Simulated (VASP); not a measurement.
Write the native input for VASP 6.6.1 that does the following.

```
Task                   : single point
Functional             : r2SCAN
Potentials or basis    : VASP PAW PBE potentials, release 64 (Ir, Ru_pv)
Cutoff                 : 520 eV
k mesh                 : 11 × 11 × 6
Occupations            : fermi-dirac, width 0.05 eV
Spin                   : no spin polarisation
Further INCAR settings : ALGO = Normal; EDIFF = 1e-06
```

The structure of IrRu lies in POSCAR:

```
IrRu
1.0
    2.7249110840      0.0000000000      0.0000000000
   -1.3624555420      2.3598422218      0.0000000000
    0.0000000000      0.0000000000      4.3306976446
Ir Ru
1 1
Direct
    0.0000000000      0.0000000000      0.5000000000
    0.6666666667      0.3333333333      0.0000000000
```

The cell comes from a database or a generator and needn't be the stable form of this composition.

These files were run (other wordings do the same):

INCAR

```
ALGO = Normal
EDIFF = 1E-6
ENCUT = 520
ISIF = 2
ISMEAR = -1
LASPH = True
LCHARG = False
LMIXTAU = True
LREAL = False
LWAVE = False
METAGGA = R2SCAN
NELM = 80
PREC = Accurate
SIGMA = 0.05
```

KPOINTS

```
k-points
0
Gamma
  11 11 6
```

Potentials or basis: VASP PAW PBE potentials, release 64 (Ir, Ru_pv).

Command:

```sh
$ cat potpaw_PBE.64/Ir/POTCAR potpaw_PBE.64/Ru_pv/POTCAR > POTCAR
$ mpirun -np 1 vasp_std > vasp.out
```

Results of the run:

* Pressure: 0.0 GPa
* Band gap on the k mesh: none (metal or under the smearing width)

Caveat: the PAW data sets were made with another functional, which shifts forces and pressure a little.

Run time: 50 s on 1 thread of Intel(R) Xeon(R) 6975P-C (Granite Rapids), with other jobs on the host, peak memory 0.17 GiB.
